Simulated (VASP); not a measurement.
# Pt3W (I4/mmm) in VASP: single point with r2SCAN

Aim: the single point of Pt3W with r2SCAN.

Program: VASP 6.6.1. These are calculated values, not measurements. Logs are shortened: lines on timing, memory, paths and dates and some standing lists are left out, and cuts for length are marked.

### 1 The cell of the first run

The structure is tetragonal, space group I4/mmm (No. 139). Conventional cell: a = 3.896 Å, b = 3.896 Å, c = 8.037 Å, α = 90.00°, β = 90.00°, γ = 90.00°. Within 3.6 Å of Pt (site symmetry -4m2) lie 8 Pt at 2.75 to 2.80 Å and 4 W at 2.80 Å. Within 3.6 Å of Pt (site symmetry 4/mmm) lie 4 W at 2.75 Å and 8 Pt at 2.80 Å. W (site symmetry 4/mmm) has 12 Pt at 2.75 to 2.80 Å within 3.6 Å.

### 2 Single point, r2SCAN

Contents of POSCAR:

```
Pt3W
1.0
   -1.9479036700      1.9479036700      4.0183409700
    1.9479036700     -1.9479036700      4.0183409700
    1.9479036700      1.9479036700     -4.0183409700
Pt W
3 1
Direct
    0.7500000000      0.2500000000      0.5000000000
    0.2500000000      0.7500000000      0.5000000000
    0.5000000000      0.5000000000      0.0000000000
    0.0000000000      0.0000000000      0.0000000000
```

Contents of INCAR.step1:

```
PREC     = Accurate       # precision mode
ENCUT    = 630            # plane-wave cutoff, eV
ISMEAR   = 0              # smearing method
SIGMA    = 0.1            # smearing width, eV
LREAL    = F              # projectors in reciprocal space
LASPH    = T              # aspherical terms in the spheres
NELM     = 120            # most SCF steps
NBANDS   = 42             # bands
GGA      = PE             # functional
ALGO     = Normal         # electronic algorithm
EDIFF    = 1E-5           # SCF threshold, eV
LWAVE    = T              # write WAVECAR
LCHARG   = F              # write CHGCAR
GGA_COMPAT= F
```

Contents of INCAR.step2:

```
PREC     = Accurate       # precision mode
ENCUT    = 630            # plane-wave cutoff, eV
EDIFF    = 1E-6           # SCF threshold, eV
ISMEAR   = 0              # smearing method
SIGMA    = 0.1            # smearing width, eV
LREAL    = F              # projectors in reciprocal space
LASPH    = T              # aspherical terms in the spheres
NELM     = 120            # most SCF steps
ALGO     = Normal         # electronic algorithm
ISIF     = 2              # what is computed and relaxed
LWAVE    = F              # write WAVECAR
LCHARG   = F              # write CHGCAR
METAGGA  = R2SCAN         # meta-GGA
LMIXTAU  = T            
NBANDS   = 42             # bands
ISTART   = 1            
GGA_COMPAT= F
```

Contents of KPOINTS:

```
regular mesh
0
Gamma
  6 6 6
```

Potentials or basis: VASP PAW PBE potentials, release 64 (Pt_sv_GW, W_sv).

The run is started by

```console
$ cat potpaw_PBE.64/Pt_sv_GW/POTCAR potpaw_PBE.64/W_sv/POTCAR > POTCAR
$ cp INCAR.step1 INCAR
$ mpirun -np 1 vasp_std > vasp.out
$ cp INCAR.step2 INCAR
$ mpirun -np 1 vasp_std > vasp.out
```

OUTCAR:

```text
PREC = Accurate
   ENCUT = 630
   EDIFF = 1E-6
   ISMEAR = 0
   LREAL = F
   LASPH = T
   NELM = 120
   ISIF = 2
   METAGGA = R2SCAN
   ISTART = 1

 ion  position               nearest neighbor table
   1  0.750  0.250  0.500-   2 2.75   2 2.75   2 2.75   2 2.75   4 2.80   3 2.80   4 2.80   4 2.80
                             3 2.80   3 2.80   4 2.80   3 2.80
   2  0.250  0.750  0.500-   1 2.75   1 2.75   1 2.75   1 2.75   4 2.80   3 2.80   4 2.80   3 2.80
                             4 2.80   4 2.80   3 2.80   3 2.80
   3  0.500  0.500  0.000-   4 2.75   4 2.75   4 2.75   4 2.75   2 2.80   1 2.80   2 2.80   1 2.80
                             2 2.80   2 2.80   1 2.80   1 2.80
   4  0.000  0.000  0.000-   3 2.75   3 2.75   3 2.75   3 2.75   2 2.80   1 2.80   2 2.80   2 2.80
                             1 2.80   1 2.80   2 2.80   1 2.80

  LATTYP: Found a body centered tetragonal cell.
 ALAT       =     3.8958073400
 C/A-ratio  =     2.0629053848

  Lattice vectors:

 A1 = (  -1.9479036700,   1.9479036700,   4.0183409700)
 A2 = (   1.9479036700,  -1.9479036700,   4.0183409700)
 A3 = (   1.9479036700,   1.9479036700,  -4.0183409700)

Analysis of symmetry for initial positions (statically):
=====================================================================
 Subroutine PRICEL returns:
 Original cell was already a primitive cell.

 Routine SETGRP: Setting up the symmetry group for a
 body centered tetragonal supercell.

 Subroutine GETGRP returns: Found 16 space group operations
 (whereof 16 operations were pure point group operations)
 out of a pool of 16 trial point group operations.

The static configuration has the point symmetry D_4h.

Analysis of symmetry for dynamics (positions and initial velocities):
=====================================================================
 Subroutine PRICEL returns:
 Original cell was already a primitive cell.

 Routine SETGRP: Setting up the symmetry group for a
 body centered tetragonal supercell.

 Subroutine GETGRP returns: Found 16 space group operations
 (whereof 16 operations were pure point group operations)
 out of a pool of 16 trial point group operations.

The dynamic configuration has the point symmetry D_4h.

 Subroutine INISYM returns: Found 16 space group operations
 (whereof 16 operations are pure point group operations),
 and found     1 'primitive' translations

----------------------------------------------------------------------------------------

                                     Primitive cell

  volume of cell :      60.9876

  direct lattice vectors                    reciprocal lattice vectors
    -1.947903670  1.947903670  4.018340970     0.000000000  0.256686205  0.124429461
     1.947903670 -1.947903670  4.018340970     0.256686205  0.000000000  0.124429461
     1.947903670  1.947903670 -4.018340970     0.256686205  0.256686205  0.000000000

  length of vectors
     4.871932016  4.871932016  4.871932016     0.285255146  0.285255146  0.363009112

  position of ions in fractional coordinates (direct lattice)
     0.750000000  0.250000000  0.500000000
     0.250000000  0.750000000  0.500000000
     0.500000000  0.500000000  0.000000000
     0.000000000  0.000000000  0.000000000

  ion indices of the primitive-cell ions
   primitive index   ion index
                 1           1
                 2           2
                 3           3
                 4           4

----------------------------------------------------------------------------------------

 KPOINTS: regular mesh

Automatic generation of k-mesh.
 Grid dimensions read from file:
 generate k-points for:    6    6    6

 Generating k-lattice:

  Cartesian coordinates                     Fractional coordinates (reciprocal lattice)
     0.000000000  0.042781034  0.020738243     0.166666667  0.000000000 -0.000000000
     0.042781034  0.000000000  0.020738243     0.000000000  0.166666667 -0.000000000
     0.042781034  0.042781034  0.000000000     0.000000000  0.000000000  0.166666667

  Length of vectors
     0.047542524  0.047542524  0.060501519

  Shift w.r.t. Gamma in fractional coordinates (k-lattice)
     0.000000000  0.000000000  0.000000000

 Subroutine IBZKPT returns following result:
 ===========================================

 Found     30 irreducible k-points:

 Following reciprocal coordinates:
            Coordinates               Weight
  0.000000  0.000000  0.000000      1.000000
  0.166667  0.000000 -0.000000      8.000000
  0.333333  0.000000 -0.000000      8.000000
  0.500000  0.000000 -0.000000      4.000000
  0.166667  0.166667 -0.000000      8.000000
  0.333333  0.166667 -0.000000     16.000000
[... 16 lines left out ...]
 -0.333333 -0.333333  0.166667      8.000000
 -0.166667 -0.333333  0.166667      8.000000
 [... further k-points ...]
   k-points           NKPTS =     30   k-points in BZ     NKDIM =     30   number of bands    NBANDS=     42
   number of dos      NEDOS =    301   number of ions     NIONS =      4
   total plane-waves  NPLWV =  64000
   dimension x,y,z NGX =    40 NGY =   40 NGZ =   40
   dimension x,y,z NGXF=    80 NGYF=   80 NGZF=   80
   ions per type =               3   1
   NGX,Y,Z   is equivalent  to a cutoff of  13.65, 13.65, 13.65 a.u.
   NGXF,Y,Z  is equivalent  to a cutoff of  27.30, 27.30, 27.30 a.u.
 SYSTEM =  unknown system
   PREC   = accura    normal or accurate (medium, high low for compatibility)
   ISTART =      1    job   : 0-new  1-cont  2-samecut
   ICHARG =      0    charge: 1-file 2-atom 10-const
   ISPIN  =      1    spin polarized calculation?
   LNONCOLLINEAR =      F non collinear calculations
   LSORBIT =      F    spin-orbit coupling
   LASPH  =      T    aspherical Exc in radial PAW
   ENCUT  =  630.0 eV  46.30 Ry    6.80 a.u.   9.97  9.97  9.97*2*pi/ulx,y,z
   NELM   =    120;   NELMIN=  2; NELMDL=  0     # of ELM steps
   EDIFF  = 0.1E-05   stopping-criterion for ELM
   LREAL  =      F    real-space projection
   EDIFFG = 0.1E-04   stopping-criterion for IOM
   NSW    =      0    number of steps for IOM
   IBRION =     -1    ionic relax: 0-MD 1-quasi-New 2-CG
   NFREE  =      0    steps in history (QN), initial steepest desc. (CG)
   ISIF   =      2    stress and relaxation
   ISYM   =      2    0-nonsym 1-usesym 2-fastsym
   POTIM  = 0.5000    time-step for ionic-motion
   TEBEG  =    0.0;   TEEND  =   0.0 temperature during run
   PSTRESS=    0.0 pullay stress
   NELECT =      68.0000    total number of electrons
   NUPDOWN=      -1.0000    fix difference up-down
   EMIN   =  10.00;   EMAX   =-10.00  energy-range for DOS
   EFERMI =   0.00;   METHOD = LEGACY
   ISMEAR =     0;   SIGMA  =   0.10  broadening in eV -4-tet -1-fermi 0-gaus
   EFERMI_NEDOS =   21; number of points for ismear=-14 and -15
   IALGO  =     38    algorithm
   IMIX   =      4    mixing-type and parameters
     AMIX     =   0.40;   BMIX     =  1.00
     AMIX_MAG =   1.60;   BMIX_MAG =  1.00
  volume/ion in A,a.u.               =      15.25       102.89
  Fermi-wavevector in a.u.,A,eV,Ry     =   1.697581  3.207963 39.209024  2.881782
  Thomas-Fermi vector in A             =   2.778236
   LORBIT       =      0    0 simple, 1 ext, 2 COOP (PROOUT), +10 PAW based schemes
   METAGGA = R2SCAN    functional components
   LHFCALC =     F    Hartree Fock is set to
   AEXX    =    0.0000 exact exchange contribution
   IVDW    =     0    specifies the selected vdW correction
   LEPSILON=     F    determine dielectric tensor
   LRPA    =     F    only Hartree local field effects (RPA)
 non-spin polarized calculation
 Gauss-broadening in eV      SIGMA  =   0.10
  energy-cutoff  :      630.00
  volume of cell :       60.99
 maximum number of plane-waves:      2212
   NGX = 19   NGY = 19   NGZ = 19

 number of electron      67.9999998 magnetization

 Free energy of the ion-electron system (eV)
  ---------------------------------------------------
  ext. energy  EPLUGINS =         0.00000000
  ---------------------------------------------------
  free energy    TOTEN  =      -206.57158384 eV

  energy without entropy =     -206.55662660  energy(sigma->0) =     -206.56410522

 E-fermi :  11.2364     XC(G=0): -15.2546

 val. band max:       11.2265094082   @ k =  -0.3333   0.5000   0.3333
 cond. band min:      11.2797894864   @ k =   0.5000   0.5000   0.5000
 fundamental gap:      0.0532800782
 Fermi energy:        11.2364156685

 k-point     1 :       0.0000    0.0000    0.0000
  band No.  band energies     occupation
      1     -90.0695      2.00000
      2     -90.0405      2.00000
      3     -89.7631      2.00000
      4     -65.8169      2.00000
      5     -43.7733      2.00000
      6     -43.7733      2.00000
[... 34 lines left out ...]
     41      19.6884      0.00000
     42      20.2270      0.00000

 k-point     2 :       0.1667    0.0000   -0.0000
  band No.  band energies     occupation
      1     -90.0675      2.00000
      2     -90.0426      2.00000
      3     -89.7633      2.00000
      4     -65.8169      2.00000
      5     -43.7656      2.00000
      6     -43.7577      2.00000
[... 34 lines left out ...]
     41      20.0012      0.00000
     42      20.3357      0.00000

 k-point     3 :       0.3333    0.0000   -0.0000
  band No.  band energies     occupation
      1     -90.0622      2.00000
      2     -90.0479      2.00000
      3     -89.7637      2.00000
      4     -65.8169      2.00000
      5     -43.7300      2.00000
      6     -43.7151      2.00000
[... 34 lines left out ...]
     41      20.5411      0.00000
     42      20.9391      0.00000

 k-point     4 :       0.5000    0.0000   -0.0000
  band No.  band energies     occupation
      1     -90.0551      2.00000
      2     -90.0549      2.00000
      3     -89.7639      2.00000
      4     -65.8169      2.00000
      5     -43.6936      2.00000
      6     -43.6655      2.00000
[... 844 lines left out ...]
     41      18.9850      0.00000
     42      21.9943      0.00000

 k-point    23 :      -0.3333   -0.3333    0.1667
  band No.  band energies     occupation
      1     -90.0655      2.00000
      2     -90.0445      2.00000
      3     -89.7640      2.00000
      4     -65.8170      2.00000
      5     -43.7955      2.00000
      6     -43.7196      2.00000
[... 34 lines left out ...]
     41      19.6839      0.00000
     42      20.2371      0.00000

 k-point    24 :      -0.1667   -0.3333    0.1667
  band No.  band energies     occupation
      1     -90.0673      2.00000
      2     -90.0428      2.00000
      3     -89.7637      2.00000
      4     -65.8170      2.00000
      5     -43.7690      2.00000
      6     -43.7676      2.00000
[... 34 lines left out ...]
     41      18.0577      0.00000
     42      21.0477      0.00000

 [... further k-points ...]

------------------------ aborting loop because EDIFF is reached ----------------------------------------

  FORCE on cell =-STRESS in cart. coord.  units (eV):
  Direction    XX          YY          ZZ          XY          YZ          ZX
  --------------------------------------------------------------------------------------
  -------------------------------------------------------------------------------------
  Total       -0.4724046     -0.4724046     -0.5300257      0.0000000      0.0000000      0.0000000
  in kB      -12.4103202    -12.4103202    -13.9240578      0.0000000      0.0000000      0.0000000
  external PRESSURE =     -12.9148994 kB  Pullay stress =       0.0000000 kB

 VOLUME and BASIS-vectors are now :
 -----------------------------------------------------------------------------
  energy-cutoff  :      630.00
  volume of cell :       60.99
      direct lattice vectors                 reciprocal lattice vectors
    -1.947903670  1.947903670  4.018340970     0.000000000  0.256686205  0.124429461
     1.947903670 -1.947903670  4.018340970     0.256686205  0.000000000  0.124429461
     1.947903670  1.947903670 -4.018340970     0.256686205  0.256686205  0.000000000

 POSITION                                       TOTAL-FORCE (eV/Angst)
 -----------------------------------------------------------------------------------
      0.00000      1.94790      2.00917         0.000000     -0.000000      0.000000
      1.94790      0.00000      2.00917        -0.000000      0.000000     -0.000000
      0.00000      0.00000      4.01834         0.000000     -0.000000      0.000000
      0.00000      0.00000      0.00000         0.000000     -0.000000      0.000000
 -----------------------------------------------------------------------------------
    total drift:                               -0.000000     -0.000000      0.000000

  FREE ENERGIE OF THE ION-ELECTRON SYSTEM (eV)
  ---------------------------------------------------
  free  energy   TOTEN  =      -206.5715838425 eV

  energy  without entropy=     -206.5566266050  energy(sigma->0) =     -206.56410522
```

Run time: 10 min. Hardware: 1 thread of Intel Xeon Platinum 8259CL at 2.50GHz (Skylake/Cascade Lake), shared host; peak memory 0.32 GiB.

What came out:

| Property | Result |
| --- | --- |
| Free energy | -206.5716 eV |
| Pressure | -1.3 GPa |
| Band gap on the k mesh | zero (bands 34 and 35 overlap by 2.16 eV) |

Caveat: the PAW data sets were made with another functional, which shifts forces and pressure a little; spin-orbit coupling is left out, which moves the levels of the heavy elements.

The gap in the log of VASP goes by the Fermi energy; the results here count the filled bands.